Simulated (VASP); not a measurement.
A run of VASP 6.6.1 is set up as follows.

The input POSCAR:

```
Ba2CaMoO6
1.0
    0.0000000000      4.3513682133      4.3513682133
    4.3513682133      0.0000000000      4.3513682133
    4.3513682133      4.3513682133      0.0000000000
Ba Ca Mo O
2 1 1 6
Direct
    0.2500000000      0.2500000000      0.2500000000
    0.7500000000      0.7500000000      0.7500000000
    0.0000000000      0.0000000000      0.0000000000
    0.5000000000      0.5000000000      0.5000000000
    0.7281400000      0.2718600000      0.2718600000
    0.2718600000      0.7281400000      0.2718600000
    0.2718600000      0.7281400000      0.7281400000
    0.7281400000      0.2718600000      0.7281400000
    0.2718600000      0.2718600000      0.7281400000
    0.7281400000      0.7281400000      0.2718600000
```

INCAR.step1

```
ALGO     = Normal         # electronic algorithm
EDIFF    = 1E-4           # SCF threshold, eV
ENCUT    = 520            # plane-wave cutoff, eV
GGA      = PE             # functional
ISMEAR   = 0              # smearing method
LASPH    = True           # aspherical terms in the spheres
LCHARG   = False          # write CHGCAR
LREAL    = False          # projectors in reciprocal space
LWAVE    = True           # write WAVECAR
NBANDS   = 51             # bands
NELM     = 100            # most SCF steps
PREC     = Accurate       # precision mode
SIGMA    = 0.01           # smearing width, eV
```

File INCAR.step2:

```
ALGO     = Normal         # electronic algorithm
EDIFF    = 1E-7           # SCF threshold, eV
ENCUT    = 520            # plane-wave cutoff, eV
ISIF     = 2              # what is computed and relaxed
ISMEAR   = 0              # smearing method
ISTART   = 1            
LASPH    = True           # aspherical terms in the spheres
LCHARG   = False          # write CHGCAR
LMIXTAU  = True         
LREAL    = False          # projectors in reciprocal space
LWAVE    = False          # write WAVECAR
METAGGA  = R2SCAN         # meta-GGA
NBANDS   = 51             # bands
NELM     = 100            # most SCF steps
PREC     = Accurate       # precision mode
SIGMA    = 0.01           # smearing width, eV
```

The input KPOINTS:

```
k-points
0
Gamma
  5 5 5
```

Potentials or basis: VASP PAW PBE potentials, release 64 (Ba_sv, Ca_sv, Mo_sv, O).

Run with:

```console
$ cat potpaw_PBE.64/Ba_sv/POTCAR potpaw_PBE.64/Ca_sv/POTCAR potpaw_PBE.64/Mo_sv/POTCAR potpaw_PBE.64/O/POTCAR > POTCAR
$ cp INCAR.step1 INCAR
$ mpirun -np 1 vasp_std > vasp.out
$ cp INCAR.step2 INCAR
$ mpirun -np 1 vasp_std > vasp.out
```

(1) What does it give for the largest force?

(2) What does it give for the pressure?

(3) Estimate the band gap on the k mesh.

## Answers

(1) 0.964 eV/Å.

(2) -11.5 GPa.

(3) 2.19 eV (least direct gap 2.25 eV).

Caveat: the cell stands under tension; the PAW data sets were made with another functional, which shifts forces and pressure a little; spin-orbit coupling is left out, which moves the levels of the heavy elements; an odd mesh through Γ misses points on the zone boundary, where band edges can lie.

Run time: a run of the r2SCAN single point behind this (10 atoms in its input) took 4.1 min (wall time) on one MPI rank of Intel Xeon 6975P-C (Granite Rapids). The host was shared with other jobs, which can slow a run.
